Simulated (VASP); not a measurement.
# Sb2Au (Fm-3m) in VASP: a series of runs

Runs on Sb2Au. Level: r2SCAN. Tasks: relaxation of the atoms.

Program: VASP 6.6.1. These are calculated values, not measurements. Logs are shortened: lines on timing, memory, paths and dates and some standing lists are left out, and cuts for length are marked.

## 1. The cell of the first run

Symmetry: Fm-3m, No. 225, cubic system. The conventional cell has a = 6.792 Å, b = 6.792 Å, c = 6.792 Å, α = 90.00°, β = 90.00°, γ = 90.00°. Sb (site symmetry -43m) has 4 Au at 2.94 Å and 6 Sb at 3.40 Å within 3.9 Å. Au (site symmetry m-3m) has 8 Sb at 2.94 Å within 3.9 Å.

## 2. Relaxation of the atoms, r2SCAN

POSCAR

```
Sb2Au
1.0
    0.0000000000      3.3958661900      3.3958661900
    3.3958661900      0.0000000000      3.3958661900
    3.3958661900      3.3958661900      0.0000000000
Sb Au
2 1
Direct
    0.2500000000      0.2500000000      0.2500000000
    0.7500000000      0.7500000000      0.7500000000
    0.0000000000      0.0000000000      0.0000000000
```

INCAR.step1

```
ALGO = Normal
EDIFF = 1E-4
ENCUT = 520
GGA = PE
ISMEAR = -1
LASPH = True
LCHARG = False
LREAL = False
LWAVE = True
NELM = 60
PREC = Accurate
SIGMA = 0.1
```

INCAR.step2

```
ALGO = Normal
EDIFF = 1E-7
EDIFFG = -0.01
ENCUT = 520
IBRION = 2
ISIF = 2
ISMEAR = -1
ISTART = 1
LASPH = True
LCHARG = False
LMIXTAU = True
LREAL = False
LWAVE = False
METAGGA = R2SCAN
NELM = 60
NSW = 50
PREC = Accurate
SIGMA = 0.1
```

KPOINTS

```
k-points
0
Gamma
  9 9 9
```

Potentials or basis: VASP PAW PBE potentials, release 64 (Sb, Au).

On the command line:

```
> cat potpaw_PBE.64/Sb/POTCAR potpaw_PBE.64/Au/POTCAR > POTCAR
> cp INCAR.step1 INCAR
> mpirun -np 1 vasp_std > vasp.out
> cp INCAR.step2 INCAR
> mpirun -np 1 vasp_std > vasp.out
```

OUTCAR:

```text
EDIFF = 1E-7
   EDIFFG = -0.01
   ENCUT = 520
   IBRION = 2
   ISIF = 2
   ISMEAR = -1
   ISTART = 1
   LASPH = True
   LREAL = False
   METAGGA = R2SCAN
   NELM = 60
   NSW = 50
   PREC = Accurate

 ion  position               nearest neighbor table
   1  0.250  0.250  0.250-   3 2.94   3 2.94   3 2.94   3 2.94   2 3.40   2 3.40   2 3.40   2 3.40
                             2 3.40   2 3.40
   2  0.750  0.750  0.750-   3 2.94   3 2.94   3 2.94   3 2.94   1 3.40   1 3.40   1 3.40   1 3.40
                             1 3.40   1 3.40
   3  0.000  0.000  0.000-   1 2.94   2 2.94   2 2.94   2 2.94   2 2.94   1 2.94   1 2.94   1 2.94

  LATTYP: Found a face centered cubic cell.
 ALAT       =     6.7917323800

  Lattice vectors:

 A1 = (   0.0000000000,   3.3958661900,   3.3958661900)
 A2 = (   3.3958661900,   0.0000000000,   3.3958661900)
 A3 = (   3.3958661900,   3.3958661900,   0.0000000000)

Analysis of symmetry for initial positions (statically):
=====================================================================
 Subroutine PRICEL returns:
 Original cell was already a primitive cell.

 Routine SETGRP: Setting up the symmetry group for a
 face centered cubic supercell.

 Subroutine GETGRP returns: Found 48 space group operations
 (whereof 48 operations were pure point group operations)
 out of a pool of 48 trial point group operations.

The static configuration has the point symmetry O_h .

Analysis of symmetry for dynamics (positions and initial velocities):
=====================================================================
 Subroutine PRICEL returns:
 Original cell was already a primitive cell.

 Routine SETGRP: Setting up the symmetry group for a
 face centered cubic supercell.

 Subroutine GETGRP returns: Found 48 space group operations
 (whereof 48 operations were pure point group operations)
 out of a pool of 48 trial point group operations.

The dynamic configuration has the point symmetry O_h .

 Subroutine INISYM returns: Found 48 space group operations
 (whereof 48 operations are pure point group operations),
 and found     1 'primitive' translations

----------------------------------------------------------------------------------------

                                     Primitive cell

  volume of cell :      78.3216

  direct lattice vectors                    reciprocal lattice vectors
     0.000000000  3.395866190  3.395866190    -0.147237839  0.147237839  0.147237839
     3.395866190  0.000000000  3.395866190     0.147237839 -0.147237839  0.147237839
     3.395866190  3.395866190  0.000000000     0.147237839  0.147237839 -0.147237839

  length of vectors
     4.802480022  4.802480022  4.802480022     0.255023418  0.255023418  0.255023418

  position of ions in fractional coordinates (direct lattice)
     0.250000000  0.250000000  0.250000000
     0.750000000  0.750000000  0.750000000
     0.000000000  0.000000000  0.000000000

  ion indices of the primitive-cell ions
   primitive index   ion index
                 1           1
                 2           2
                 3           3

----------------------------------------------------------------------------------------

 KPOINTS: k-points

Automatic generation of k-mesh.
 Grid dimensions read from file:
 generate k-points for:    9    9    9

 Generating k-lattice:

  Cartesian coordinates                     Fractional coordinates (reciprocal lattice)
    -0.016359760  0.016359760  0.016359760     0.111111111  0.000000000  0.000000000
     0.016359760 -0.016359760  0.016359760     0.000000000  0.111111111  0.000000000
     0.016359760  0.016359760 -0.016359760     0.000000000  0.000000000  0.111111111

  Length of vectors
     0.028335935  0.028335935  0.028335935

  Shift w.r.t. Gamma in fractional coordinates (k-lattice)
     0.000000000  0.000000000  0.000000000

 Subroutine IBZKPT returns following result:
 ===========================================

 Found     35 irreducible k-points:

 Following reciprocal coordinates:
            Coordinates               Weight
  0.000000  0.000000  0.000000      1.000000
  0.111111  0.000000  0.000000      8.000000
  0.222222  0.000000  0.000000      8.000000
  0.333333  0.000000  0.000000      8.000000
  0.444444  0.000000  0.000000      8.000000
  0.111111  0.111111  0.000000      6.000000
[... 16 lines left out ...]
 -0.333333  0.333333  0.000000     12.000000
  0.444444  0.444444  0.000000      6.000000
 [... further k-points ...]
   k-points           NKPTS =     35   k-points in BZ     NKDIM =     35   number of bands    NBANDS=     14
   number of dos      NEDOS =    301   number of ions     NIONS =      3
   total plane-waves  NPLWV =  46656
   dimension x,y,z NGX =    36 NGY =   36 NGZ =   36
   dimension x,y,z NGXF=    72 NGYF=   72 NGZF=   72
   ions per type =               2   1
   NGX,Y,Z   is equivalent  to a cutoff of  12.46, 12.46, 12.46 a.u.
   NGXF,Y,Z  is equivalent  to a cutoff of  24.92, 24.92, 24.92 a.u.
 SYSTEM =  unknown system
   PREC   = accura    normal or accurate (medium, high low for compatibility)
   ISTART =      1    job   : 0-new  1-cont  2-samecut
   ICHARG =      0    charge: 1-file 2-atom 10-const
   ISPIN  =      1    spin polarized calculation?
   LNONCOLLINEAR =      F non collinear calculations
   LSORBIT =      F    spin-orbit coupling
   LASPH  =      T    aspherical Exc in radial PAW
   ENCUT  =  520.0 eV  38.22 Ry    6.18 a.u.   8.93  8.93  8.93*2*pi/ulx,y,z
   NELM   =     60;   NELMIN=  2; NELMDL=  0     # of ELM steps
   EDIFF  = 0.1E-06   stopping-criterion for ELM
   LREAL  =      F    real-space projection
   EDIFFG = -.1E-01   stopping-criterion for IOM
   NSW    =     50    number of steps for IOM
   IBRION =      2    ionic relax: 0-MD 1-quasi-New 2-CG
   NFREE  =      1    steps in history (QN), initial steepest desc. (CG)
   ISIF   =      2    stress and relaxation
   ISYM   =      2    0-nonsym 1-usesym 2-fastsym
   POTIM  = 0.5000    time-step for ionic-motion
   TEBEG  =    0.0;   TEEND  =   0.0 temperature during run
   PSTRESS=    0.0 pullay stress
   NELECT =      21.0000    total number of electrons
   NUPDOWN=      -1.0000    fix difference up-down
   EMIN   =  10.00;   EMAX   =-10.00  energy-range for DOS
   EFERMI =   0.00;   METHOD = LEGACY
   ISMEAR =    -1;   SIGMA  =   0.10  broadening in eV -4-tet -1-fermi 0-gaus
   EFERMI_NEDOS =   21; number of points for ismear=-14 and -15
   IALGO  =     38    algorithm
   IMIX   =      4    mixing-type and parameters
     AMIX     =   0.40;   BMIX     =  1.00
     AMIX_MAG =   1.60;   BMIX_MAG =  1.00
  volume/ion in A,a.u.               =      26.11       176.18
  Fermi-wavevector in a.u.,A,eV,Ry     =   1.055652  1.994893 15.162342  1.114401
  Thomas-Fermi vector in A             =   2.190858
   LORBIT       =      0    0 simple, 1 ext, 2 COOP (PROOUT), +10 PAW based schemes
   METAGGA = R2SCAN    functional components
   LHFCALC =     F    Hartree Fock is set to
   AEXX    =    0.0000 exact exchange contribution
   IVDW    =     0    specifies the selected vdW correction
   LEPSILON=     F    determine dielectric tensor
   LRPA    =     F    only Hartree local field effects (RPA)
 conjugate gradient relaxation of ions
 non-spin polarized calculation
  energy-cutoff  :      520.00
  volume of cell :       78.32
 maximum number of plane-waves:      2128
   NGX = 17   NGY = 17   NGZ = 17

 number of electron      21.0000002 magnetization

 Free energy of the ion-electron system (eV)
  ---------------------------------------------------
  ext. energy  EPLUGINS =         0.00000000
  ---------------------------------------------------
  free energy    TOTEN  =      -101.55852526 eV

  energy without entropy =     -101.51784293  energy(sigma->0) =     -101.53818409

 E-fermi :   7.8429     XC(G=0): -10.8003

 val. band max:        7.8196924637   @ k =   0.1111   0.1111   0.0000
 cond. band min:       7.8730876493   @ k =   0.3333   0.1111   0.0000
 fundamental gap:      0.0533951857
 Fermi energy:         7.8428664620

 k-point     1 :       0.0000    0.0000    0.0000
  band No.  band energies     occupation
      1      -5.1754      2.00000
      2       0.8463      2.00000
      3       1.3344      2.00000
      4       1.3344      2.00000
      5       1.3344      2.00000
      6       2.5957      2.00000
      7       2.5957      2.00000
      8       7.5487      1.89977
      9       7.5487      1.89977
     10       7.5487      1.89977
     11       8.4822      0.00334
     12       8.4822      0.00334
     13       8.4822      0.00334
     14       9.4313      0.00000

 k-point     2 :       0.1111    0.0000    0.0000
  band No.  band energies     occupation
      1      -5.0539      2.00000
      2       0.0900      2.00000
      3       1.3816      2.00000
      4       1.3816      2.00000
      5       2.1164      2.00000
      6       2.5805      2.00000
      7       2.5805      2.00000
      8       6.4229      2.00000
      9       7.2231      1.99594
     10       7.2231      1.99594
     11       8.1331      0.10408
     12       8.5014      0.00276
     13       8.5014      0.00276
     14      10.1925      0.00000
[... 343 lines left out ...]
      1      -2.7492      2.00000
      2      -2.4814      2.00000
      3       1.1068      2.00000
      4       1.8163      2.00000
      5       2.1017      2.00000
      6       2.4056      2.00000
      7       2.6824      2.00000
      8       2.9704      2.00000
      9       4.5290      2.00000
     10       5.8036      2.00000
     11       8.6226      0.00082
     12       9.4864      0.00000
     13      10.4035      0.00000
     14      11.4171      0.00000

 k-point    24 :       0.4444    0.4444    0.0000
  band No.  band energies     occupation
      1      -3.0876      2.00000
      2      -1.8103      2.00000
      3       0.5361      2.00000
      4       2.2095      2.00000
      5       2.2095      2.00000
      6       2.7055      2.00000
      7       2.8023      2.00000
      8       3.4922      2.00000
      9       3.4922      2.00000
     10       4.0972      2.00000
     11       8.5173      0.00235
     12      11.3867      0.00000
     13      11.3867      0.00000
     14      11.5206      0.00000

 [... further k-points ...]

------------------------ aborting loop because EDIFF is reached ----------------------------------------

  FORCE on cell =-STRESS in cart. coord.  units (eV):
  Direction    XX          YY          ZZ          XY          YZ          ZX
  --------------------------------------------------------------------------------------
  -------------------------------------------------------------------------------------
  Total        0.7514483      0.7514483      0.7514483     -0.0000000      0.0000000      0.0000000
  in kB       15.3719161     15.3719161     15.3719161     -0.0000000      0.0000000      0.0000000
  external PRESSURE =      15.3719161 kB  Pullay stress =       0.0000000 kB

 VOLUME and BASIS-vectors are now :
 -----------------------------------------------------------------------------
  energy-cutoff  :      520.00
  volume of cell :       78.32
      direct lattice vectors                 reciprocal lattice vectors
     0.000000000  3.395866190  3.395866190    -0.147237839  0.147237839  0.147237839
     3.395866190  0.000000000  3.395866190     0.147237839 -0.147237839  0.147237839
     3.395866190  3.395866190  0.000000000     0.147237839  0.147237839 -0.147237839

 POSITION                                       TOTAL-FORCE (eV/Angst)
 -----------------------------------------------------------------------------------
      1.69793      1.69793      1.69793         0.000000      0.000000     -0.000000
      5.09380      5.09380      5.09380        -0.000000     -0.000000      0.000000
      0.00000      0.00000      0.00000         0.000000     -0.000000      0.000000
 -----------------------------------------------------------------------------------
    total drift:                               -0.000000      0.000000      0.000000

  FREE ENERGIE OF THE ION-ELECTRON SYSTEM (eV)
  ---------------------------------------------------
  free  energy   TOTEN  =      -101.5585252571 eV

  energy  without entropy=     -101.5178429255  energy(sigma->0) =     -101.53818409

 reached required accuracy - stopping structural energy minimisation
```

Wall time 2.8 min (1 thread of Intel Xeon 8481C, shared host); peak memory 0.24 GiB.

What came out:

```
Free energy             : -101.5585 eV
Pressure after relaxing : 1.5 GPa
Band gap on the k mesh  : zero (an odd number of electrons rules out a gap without spin polarisation)
```

Final structure:
```yaml
crystal:
  lattice:
    - [0.00000, 3.39587, 3.39587]
    - [3.39587, 0.00000, 3.39587]
    - [3.39587, 3.39587, 0.00000]
  atoms:
    - { symbol: Sb, position: [0.25000, 0.25000, 0.25000] }
    - { symbol: Sb, position: [0.75000, 0.75000, 0.75000] }
    - { symbol: Au, position: [0.00000, 0.00000, 0.00000] }
```

Levels at points of the mesh, in eV from the Fermi level:
| k point | band 6 | band 7 | band 8 | band 9 | band 10 | band 11 | band 12 | band 13 | band 14 |
| --- | --- | --- | --- | --- | --- | --- | --- | --- | --- |
| (0.00, 0.00, 0.00) | -5.25 | -5.25 | -0.29 | -0.29 | -0.29 | 0.64 | 0.64 | 0.64 | 1.59 |

Caveat: the relaxation stopped at its first step, so nothing moved; the PAW data sets were made with another functional, which shifts forces and pressure a little; spin-orbit coupling is left out, which moves the levels of the heavy elements; an odd number of electrons without spin polarisation forces a metal; a magnetic or distorted state may lie lower.

## 3. Relaxation of the atoms, r2SCAN

This run uses another cell than the first one, of 27.71 Å³/atom.

POSCAR

```
Sb2Au
1.0
    0.0000000000      3.4638014600      3.4638014600
    3.4638014600      0.0000000000      3.4638014600
    3.4638014600      3.4638014600      0.0000000000
Sb Au
2 1
Direct
    0.2500000000      0.2500000000      0.2500000000
    0.7500000000      0.7500000000      0.7500000000
    0.0000000000      0.0000000000      0.0000000000
```

INCAR.step1

```
SYSTEM = Sb2Au
PREC = Accurate ; ENCUT = 520
ISMEAR = -1 ; SIGMA = 0.1
LREAL = .False. ; LASPH = .True.
NELM = 60 ; GGA = PE
ALGO = Normal ; EDIFF = 1E-4
LWAVE = .True. ; LCHARG = .False.
```

INCAR.step2

```
SYSTEM = Sb2Au
PREC = Accurate ; ENCUT = 520
EDIFF = 1E-7 ; ISMEAR = -1
SIGMA = 0.1 ; LREAL = .False.
LASPH = .True. ; NELM = 60
ALGO = Normal ; ISIF = 2
LWAVE = .False. ; LCHARG = .False.
METAGGA = R2SCAN ; LMIXTAU = .True.
IBRION = 2 ; NSW = 50
EDIFFG = -0.01 ; ISTART = 1
```

KPOINTS

```
Automatic mesh
0
Gamma
  9 9 9
  0 0 0
```

Potentials or basis: VASP PAW PBE potentials, release 64 (Sb, Au).

On the command line:

```
> cat potpaw_PBE.64/Sb/POTCAR potpaw_PBE.64/Au/POTCAR > POTCAR
> cp INCAR.step1 INCAR
> mpirun -np 1 vasp_std > vasp.out
> cp INCAR.step2 INCAR
> mpirun -np 1 vasp_std > vasp.out
```

Wall time 2.4 min (1 thread of Intel Xeon (Emerald Rapids), shared host); peak memory 0.24 GiB.

The run converged. Its results:

| Item | Value |
| --- | --- |
| Free energy | -101.5347 eV |
| Pressure after relaxing | -2.9 GPa |
| Band gap on the k mesh | zero (an odd number of electrons rules out a gap without spin polarisation) |

Final structure:
```
Sb Au
1.0
     0.00000    3.46380    3.46380
     3.46380    0.00000    3.46380
     3.46380    3.46380    0.00000
Sb Au
2 1
Direct
  0.25000 0.25000 0.25000
  0.75000 0.75000 0.75000
  0.00000 0.00000 0.00000
```

Levels at points of the mesh, in eV from the Fermi level:
```
           k point  band 8  band 9  band 10  band 11  band 12  band 13
(0.00, 0.00, 0.00)   -0.28   -0.28    -0.28     0.70     0.70     0.70
```

Caveat: the relaxation stopped at its first step, so nothing moved; the PAW data sets were made with another functional, which shifts forces and pressure a little; spin-orbit coupling is left out, which moves the levels of the heavy elements; an odd number of electrons without spin polarisation forces a metal; a magnetic or distorted state may lie lower.

The gap in the log of VASP goes by the Fermi energy; the results here count the filled bands.